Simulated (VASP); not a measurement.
# Sc (a cell with a defect) in VASP: a series of runs

Runs on Sc (a cell with a defect). Level: PBE+D3(BJ). Tasks: single point.

All numbers are computed with VASP 6.6.1; they aren't measurements. Logs are shortened: lines on timing, memory, paths and dates and some standing lists are left out, and cuts for length are marked.

**1. The cell of the first run**

The cell holds a defect, 13 atoms: a = 6.618 Å, b = 9.926 Å, c = 5.268 Å, α = 90.00°, β = 90.00°, γ = 120.00°.

**2. Single point, PBE+D3(BJ)**

INCAR

```
PREC = Accurate
ENCUT = 520
EDIFF = 1E-6
ISMEAR = -1
SIGMA = 0.15
LREAL = F
LASPH = T
NELM = 80
ALGO = Normal
ISIF = 2
LWAVE = F
LCHARG = F
GGA = PE
IVDW = 12
NBANDS = 84
```

KPOINTS

```
regular mesh
0
Gamma
  2 1 2
```

POSCAR

```
Sc
1.0
    6.6176000000      0.0000000000      0.0000000000
   -4.9632000000      8.5965150000      0.0000000000
    0.0000000000      0.0000000000      5.2680000000
Sc
13
Direct
    0.1088012731      0.3098813880      0.1974753227
    0.3998084568      0.1810268463      0.5343963554
    0.2614552073      0.5860747059      0.4256454062
    0.4973123384      0.4605121959      0.8373006834
    0.1425152169      0.8350476908      0.5116362946
    0.2092729583      0.7792925389      0.9071943812
    0.6502262903      0.1736052342      0.0866932422
    0.9200774759      0.1039258351      0.6321943812
    0.7316610223      0.5429642128      0.2787775247
    0.9604928930      0.4305000340      0.7261199696
    0.6221963869      0.8936063044      0.2752467730
    0.6911010526      0.7801882507      0.7281890661
    0.1446607076      0.0332460305     -0.0091305998
```

Potentials or basis: VASP PAW PBE potentials, release 64 (Sc_sv).

Started as:

```
> cat potpaw_PBE.64/Sc_sv/POTCAR > POTCAR
> mpirun -np 1 vasp_std > vasp.out
```

OUTCAR:

```text
PREC = Accurate
   ENCUT = 520
   EDIFF = 1E-6
   ISMEAR = -1
   LREAL = F
   LASPH = T
   NELM = 80
   ISIF = 2
   GGA = PE
   IVDW = 12
 IVDW          = 12

 ion  position               nearest neighbor table
   1  0.109  0.310  0.197-   3 2.69   7 2.70   8 2.90   4 2.93  13 3.07  10 3.12   2 3.31  10 3.37

   2  0.400  0.181  0.534-  13 2.88   7 2.90   8 2.92   5 2.98   4 2.98  13 3.27   1 3.31   7 3.37
                             9 3.41  10 3.43
   3  0.261  0.586  0.426-  10 2.40   1 2.69  11 2.89  12 2.98   5 2.98   4 3.26   6 3.30   9 3.40

   4  0.497  0.461  0.837-   9 2.69  12 2.82   1 2.93   2 2.98   9 3.23   3 3.26  10 3.28
   5  0.143  0.835  0.512-   6 2.26   2 2.98   3 2.98  12 2.98   9 3.07  11 3.18  13 3.20   6 3.30
                            13 3.37
   6  0.209  0.779  0.907-   5 2.26  13 2.79  11 3.07  10 3.15   5 3.30   3 3.30  12 3.32
   7  0.650  0.174  0.087-   1 2.70  11 2.87   2 2.90  13 2.95  10 3.02   8 3.26   2 3.37
   8  0.920  0.104  0.632-  13 2.70  11 2.77  12 2.83   1 2.90   2 2.92  10 3.16   7 3.26
   9  0.732  0.543  0.279-   4 2.69   5 3.07   4 3.23  10 3.28   3 3.40   2 3.41
  10  0.960  0.431  0.726-   3 2.40   7 3.02   1 3.12   6 3.15   8 3.16   4 3.28   9 3.28   1 3.37
                             2 3.43
  11  0.622  0.894  0.275-   8 2.77  12 2.77   7 2.87   3 2.89   6 3.07   5 3.18  12 3.21  13 3.37

  12  0.691  0.780  0.728-  11 2.77   4 2.82   8 2.83   3 2.98   5 2.98  13 3.11  11 3.21   6 3.32

  13  0.145  0.033  0.991-   8 2.70   6 2.79   2 2.88   7 2.95   1 3.07  12 3.11   5 3.20   2 3.27
                            11 3.37   5 3.37

  LATTYP: Found a simple monoclinic cell.
 ALAT       =     6.6176000000
 B/A-ratio  =     0.7960589942
 C/A-ratio  =     1.3228757196
 COS(beta)  =    -0.1889822273

  Lattice vectors:

 A1 = (   6.6176000000,   0.0000000000,   0.0000000000)
 A2 = (   0.0000000000,   0.0000000000,   5.2680000000)
 A3 = (  -1.6544000000,  -8.5965150000,   0.0000000000)

Analysis of symmetry for initial positions (statically):
=====================================================================
 Subroutine PRICEL returns:
 Original cell was already a primitive cell.

 Routine SETGRP: Setting up the symmetry group for a
 simple monoclinic supercell.

 Subroutine GETGRP returns: Found  1 space group operations
 (whereof  1 operations were pure point group operations)
 out of a pool of  4 trial point group operations.

The static configuration has the point symmetry C_1 .

Analysis of symmetry for dynamics (positions and initial velocities):
=====================================================================
 Subroutine PRICEL returns:
 Original cell was already a primitive cell.

 Routine SETGRP: Setting up the symmetry group for a
 simple monoclinic supercell.

 Subroutine GETGRP returns: Found  1 space group operations
 (whereof  1 operations were pure point group operations)
 out of a pool of  4 trial point group operations.

The dynamic configuration has the point symmetry C_1 .

 Subroutine INISYM returns: Found  1 space group operations
 (whereof  1 operations are pure point group operations),
 and found     1 'primitive' translations

----------------------------------------------------------------------------------------

                                     Primitive cell

  volume of cell :     299.6876

  direct lattice vectors                    reciprocal lattice vectors
     6.617600000  0.000000000  0.000000000     0.151112186  0.087244657  0.000000000
    -4.963200000  8.596515000  0.000000000     0.000000000  0.116326209  0.000000000
     0.000000000  0.000000000  5.268000000     0.000000000  0.000000000  0.189825361

  length of vectors
     6.617600000  9.926400374  5.268000000     0.174489320  0.116326209  0.189825361

  position of ions in fractional coordinates (direct lattice)
     0.108801273  0.309881388  0.197475323
     0.399808457  0.181026846  0.534396355
     0.261455207  0.586074706  0.425645406
     0.497312338  0.460512196  0.837300683
     0.142515217  0.835047691  0.511636295
     0.209272958  0.779292539  0.907194381
     0.650226290  0.173605234  0.086693242
     0.920077476  0.103925835  0.632194381
     0.731661022  0.542964213  0.278777525
     0.960492893  0.430500034  0.726119970
     0.622196387  0.893606304  0.275246773
     0.691101053  0.780188251  0.728189066
     0.144660708  0.033246031  0.990869400

  ion indices of the primitive-cell ions
   primitive index   ion index
                 1           1
                 2           2
                 3           3
                 4           4
                 5           5
                 6           6
                 7           7
                 8           8
                 9           9
                10          10
                11          11
                12          12
                13          13

----------------------------------------------------------------------------------------

 KPOINTS: regular mesh

Automatic generation of k-mesh.
 Grid dimensions read from file:
 generate k-points for:    2    1    2

 Generating k-lattice:

  Cartesian coordinates                     Fractional coordinates (reciprocal lattice)
     0.075556093  0.043622328  0.000000000     0.500000000  0.000000000  0.000000000
     0.000000000  0.116326209  0.000000000     0.000000000  1.000000000  0.000000000
     0.000000000  0.000000000  0.094912680     0.000000000  0.000000000  0.500000000

  Length of vectors
     0.087244660  0.116326209  0.094912680

  Shift w.r.t. Gamma in fractional coordinates (k-lattice)
     0.000000000  0.000000000  0.000000000

 Subroutine IBZKPT returns following result:
 ===========================================

 Found      4 irreducible k-points:

 Following reciprocal coordinates:
            Coordinates               Weight
  0.000000  0.000000  0.000000      1.000000
  0.500000  0.000000  0.000000      1.000000
  0.000000  0.000000  0.500000      1.000000
  0.500000  0.000000  0.500000      1.000000
   k-points           NKPTS =      4   k-points in BZ     NKDIM =      4   number of bands    NBANDS=     84
   number of dos      NEDOS =    301   number of ions     NIONS =     13
   total plane-waves  NPLWV = 160000
   dimension x,y,z NGX =    50 NGY =   80 NGZ =   40
   dimension x,y,z NGXF=   100 NGYF=  160 NGZF=   80
   ions per type =              13
   NGX,Y,Z   is equivalent  to a cutoff of  12.56, 13.40, 12.62 a.u.
   NGXF,Y,Z  is equivalent  to a cutoff of  25.12, 26.80, 25.25 a.u.
 SYSTEM =  unknown system
   PREC   = accura    normal or accurate (medium, high low for compatibility)
   ISTART =      0    job   : 0-new  1-cont  2-samecut
   ICHARG =      2    charge: 1-file 2-atom 10-const
   ISPIN  =      1    spin polarized calculation?
   LNONCOLLINEAR =      F non collinear calculations
   LSORBIT =      F    spin-orbit coupling
   LASPH  =      T    aspherical Exc in radial PAW
   ENCUT  =  520.0 eV  38.22 Ry    6.18 a.u.  12.30 18.46  9.79*2*pi/ulx,y,z
   NELM   =     80;   NELMIN=  2; NELMDL= -5     # of ELM steps
   EDIFF  = 0.1E-05   stopping-criterion for ELM
   LREAL  =      F    real-space projection
   EDIFFG = 0.1E-04   stopping-criterion for IOM
   NSW    =      0    number of steps for IOM
   IBRION =     -1    ionic relax: 0-MD 1-quasi-New 2-CG
   NFREE  =      0    steps in history (QN), initial steepest desc. (CG)
   ISIF   =      2    stress and relaxation
   ISYM   =      2    0-nonsym 1-usesym 2-fastsym
   POTIM  = 0.5000    time-step for ionic-motion
   TEBEG  =    0.0;   TEEND  =   0.0 temperature during run
   PSTRESS=    0.0 pullay stress
   NELECT =     143.0000    total number of electrons
   NUPDOWN=      -1.0000    fix difference up-down
   EMIN   =  10.00;   EMAX   =-10.00  energy-range for DOS
   EFERMI =   0.00;   METHOD = LEGACY
   ISMEAR =    -1;   SIGMA  =   0.15  broadening in eV -4-tet -1-fermi 0-gaus
   EFERMI_NEDOS =   21; number of points for ismear=-14 and -15
   IALGO  =     38    algorithm
   IMIX   =      4    mixing-type and parameters
     AMIX     =   0.40;   BMIX     =  1.00
     AMIX_MAG =   1.60;   BMIX_MAG =  1.00
  volume/ion in A,a.u.               =      23.05       155.57
  Fermi-wavevector in a.u.,A,eV,Ry     =   1.279275  2.417479 22.266543  1.636545
  Thomas-Fermi vector in A             =   2.411770
   LORBIT       =      0    0 simple, 1 ext, 2 COOP (PROOUT), +10 PAW based schemes
   GGA     = PE    functional components
   LHFCALC =     F    Hartree Fock is set to
   AEXX    =    0.0000 exact exchange contribution
   IVDW    =    12    specifies the selected vdW correction
   LEPSILON=     F    determine dielectric tensor
   LRPA    =     F    only Hartree local field effects (RPA)
 non-spin polarized calculation
  energy-cutoff  :      520.00
  volume of cell :      299.69
 maximum number of plane-waves:      8076
 NGX is ok and might be reduce to    50
   NGX = 25   NGY = 37   NGZ = 19

 number of electron     143.0000000 magnetization

 Free energy of the ion-electron system (eV)
  ---------------------------------------------------
  ext. energy  EPLUGINS =         0.00000000
  ---------------------------------------------------
  free energy    TOTEN  =       -74.99779106 eV

  energy without entropy =      -73.45208497  energy(sigma->0) =      -74.22493801

 E-fermi :   4.0211     XC(G=0): -10.0707

 val. band max:        4.0056475681   @ k =   0.0000   0.0000   0.5000
 cond. band min:       4.0273988540   @ k =   0.5000   0.0000   0.0000
 fundamental gap:      0.0217512859
 Fermi energy:         4.0211353021

 k-point     1 :       0.0000    0.0000    0.0000
  band No.  band energies     occupation
      1     -45.5320      2.00000
      2     -45.3030      2.00000
      3     -45.2518      2.00000
      4     -45.2422      2.00000
      5     -45.2357      2.00000
      6     -45.1916      2.00000
[... 75 lines left out ...]
     82       5.0473      0.00214
     83       5.0719      0.00181

 k-point     2 :       0.5000    0.0000    0.0000
  band No.  band energies     occupation
      1     -45.5317      2.00000
      2     -45.2911      2.00000
      3     -45.2660      2.00000
      4     -45.2429      2.00000
      5     -45.2303      2.00000
      6     -45.1950      2.00000
[... 75 lines left out ...]
     82       4.9347      0.00452
     83       4.9946      0.00303

 k-point     3 :       0.0000    0.0000    0.5000
  band No.  band energies     occupation
      1     -45.5280      2.00000
      2     -45.2832      2.00000
      3     -45.2700      2.00000
      4     -45.2410      2.00000
      5     -45.2241      2.00000
      6     -45.1956      2.00000
[... 75 lines left out ...]
     82       4.9077      0.00541
     83       4.9780      0.00339

 k-point     4 :       0.5000    0.0000    0.5000
  band No.  band energies     occupation
      1     -45.5279      2.00000
      2     -45.2837      2.00000
      3     -45.2598      2.00000
      4     -45.2492      2.00000
      5     -45.2244      2.00000
      6     -45.1950      2.00000
[... 75 lines left out ...]
     82       4.9611      0.00379
     83       4.9777      0.00339
 [bands above 83 left out]

------------------------ aborting loop because EDIFF is reached ----------------------------------------

 Edisp (eV)   -5.43177

 E8    (eV) :    -2.6437

  FORCE on cell =-STRESS in cart. coord.  units (eV):
  Direction    XX          YY          ZZ          XY          YZ          ZX
  --------------------------------------------------------------------------------------
  -------------------------------------------------------------------------------------
  Total      -0.63571     6.08319    11.66591     2.64892    -2.75579     1.76282
  in kB      -3.39859    32.52168    62.36781    14.16156   -14.73287     9.42431
  external pressure =       30.50 kB  Pullay stress =        0.00 kB

 VOLUME and BASIS-vectors are now :
 -----------------------------------------------------------------------------
  energy-cutoff  :      520.00
  volume of cell :      299.69
      direct lattice vectors                 reciprocal lattice vectors
     6.617600000  0.000000000  0.000000000     0.151112186  0.087244657  0.000000000
    -4.963200000  8.596515000  0.000000000     0.000000000  0.116326209  0.000000000
     0.000000000  0.000000000  5.268000000     0.000000000  0.000000000  0.189825361

 POSITION                                       TOTAL-FORCE (eV/Angst)
 -----------------------------------------------------------------------------------
     -0.81800      2.66390      1.04030         0.815414     -0.452083     -0.069825
      1.74730      1.55620      2.81520         1.061798      0.563984     -0.364153
     -1.17860      5.03820      2.24230         0.959730      0.982288     -1.782100
      1.00540      3.95880      4.41090        -0.319427     -0.916725     -0.779478
     -3.20140      7.17850      2.69530        -0.714247      1.019674     -2.784310
     -2.48290      6.69920      4.77910         1.391560     -1.117022      2.389445
      3.44130      1.49240      0.45670        -0.639560      0.198738     -0.677443
      5.57290      0.89340      3.33040        -1.457475      1.042132      0.274144
      2.14700      4.66760      1.46860         0.272323      0.078199      0.715867
      4.21950      3.70080      3.82520        -1.167904     -0.694048      0.733791
     -0.31770      7.68190      1.45000         0.389677     -0.155875     -0.923637
      0.70120      6.70690      3.83610         0.108708     -0.576836      1.380789
      0.79230      0.28580      5.21990        -0.700596      0.027575      1.886910
 -----------------------------------------------------------------------------------
    total drift:                                0.000542      0.000470     -0.000136

  FREE ENERGIE OF THE ION-ELECTRON SYSTEM (eV)
  ---------------------------------------------------
  free  energy   TOTEN  =       -80.4295566545 eV

  energy  without entropy=      -78.8838505648  energy(sigma->0) =      -79.65670361
```

Run time: 5.2 min. Hardware: 1 thread of Intel Xeon Platinum 8488C (Sapphire Rapids), shared host; peak memory 0.38 GiB.

Results:

* Free energy: -80.4296 eV
* Pressure: 3.0 GPa
* Largest force: 3.050 eV/Å
* Band gap on the k mesh: zero (an odd number of electrons rules out a gap without spin polarisation)
* Dispersion energy per atom: -0.418 eV

Forces on the atoms (eV/Å):
```
Sc   0.815 -0.452 -0.070
Sc   1.062  0.564 -0.364
Sc   0.960  0.982 -1.782
Sc  -0.319 -0.917 -0.779
Sc  -0.714  1.020 -2.784
Sc   1.392 -1.117  2.389
Sc  -0.640  0.199 -0.677
Sc  -1.457  1.042  0.274
Sc   0.272  0.078  0.716
Sc  -1.168 -0.694  0.734
Sc   0.390 -0.156 -0.924
Sc   0.109 -0.577  1.381
Sc  -0.701  0.028  1.887
```

Caveat: the k points lie up to 0.66 Å⁻¹ apart, too coarse for converged energies and pressures of a metal; the atoms stand as in a frame of molecular dynamics.

**3. Single point, PBE+D3(BJ)**

INCAR

```
SYSTEM = Sc
PREC = Accurate
ENCUT = 520
EDIFF = 1E-7
ISMEAR = -1
SIGMA = 0.15
LREAL = .False.
LASPH = .True.
NELM = 80
ALGO = Normal
ISIF = 2
LWAVE = .False.
LCHARG = .False.
GGA = PE
IVDW = 12
NBANDS = 84
```

KPOINTS

```
Automatic mesh
0
Gamma
  2 1 2
  0 0 0
```

POSCAR

```
Sc
1.0
    6.6176000000      0.0000000000      0.0000000000
   -4.9632000000      8.5965150000      0.0000000000
    0.0000000000      0.0000000000      5.2680000000
Sc
13
Direct
    0.1211193108      0.1822250063      0.3343394077
    0.5234404376      0.2420050451      0.6248861048
    0.1536613721      0.5258642601      0.2661541382
    0.3287032633      0.3948111531      0.8171412301
    0.2337271691      0.8979918025      0.3018982536
    0.3776473160      0.8032557379      0.7932042521
    0.5980201329      0.2671780367      0.1760060744
    0.8433783367      0.1262372019      0.8033409263
    0.7024269725      0.5802467628      0.2911351557
    0.8985084717      0.4756346031      0.8336560364
    0.6928214123      0.8901746813      0.3235003797
    0.7417527525      0.7289698209      0.8078777525
    0.1243441097     -0.0047228441     -0.2414388762
```

Potentials or basis: VASP PAW PBE potentials, release 64 (Sc_sv).

Started as:

```
> cat potpaw_PBE.64/Sc_sv/POTCAR > POTCAR
> mpirun -np 1 vasp_std > vasp.out
```

Wall time 18 min (1 thread of AMD EPYC, shared host); peak memory 0.36 GiB.

It converged, with:

```
Free energy                : -81.9788 eV
Pressure                   : 3.4 GPa
Largest force              : 2.257 eV/Å
Band gap on the k mesh     : zero (an odd number of electrons rules out a gap without spin polarisation)
Dispersion energy per atom : -0.417 eV
```

Forces in eV/Å, atoms in the order of the input:
```
Sc  -0.983  0.657 -1.486
Sc   1.047 -0.629  0.534
Sc   0.768  0.544  1.357
Sc  -0.817  1.181  0.188
Sc  -0.494 -0.152 -0.797
Sc  -0.585 -0.788  0.328
Sc   0.960 -1.120 -0.763
Sc  -1.241 -0.108  0.562
Sc  -0.016 -0.128  0.920
Sc   0.676  1.283 -1.730
Sc   0.054  0.039 -0.351
Sc   0.394 -0.761  0.012
Sc   0.236 -0.019  1.225
```

Stress tensor (GPa, compression positive):
```
 2.57  1.19 -0.30
 1.19  2.39 -0.46
-0.30 -0.46  5.20
```

Levels at points of the mesh, in eV from the Fermi level:
| k point | band 69 | band 70 | band 71 | band 72 | band 73 | band 74 |
| --- | --- | --- | --- | --- | --- | --- |
| (0.00, 0.00, 0.00) | -0.39 | -0.27 | -0.21 | -0.01 | 0.08 | 0.14 |
| (0.50, 0.00, 0.00) | -0.38 | -0.22 | -0.19 | -0.10 | -0.05 | 0.03 |
| (0.00, 0.00, 0.50) | -0.14 | -0.06 | 0.04 | 0.13 | 0.15 | 0.32 |
| (0.50, 0.00, 0.50) | -0.22 | -0.12 | -0.06 | 0.05 | 0.16 | 0.19 |

Caveat: the k points lie up to 0.66 Å⁻¹ apart, too coarse for converged energies and pressures of a metal.

(Part 1 of 2 ends here.)
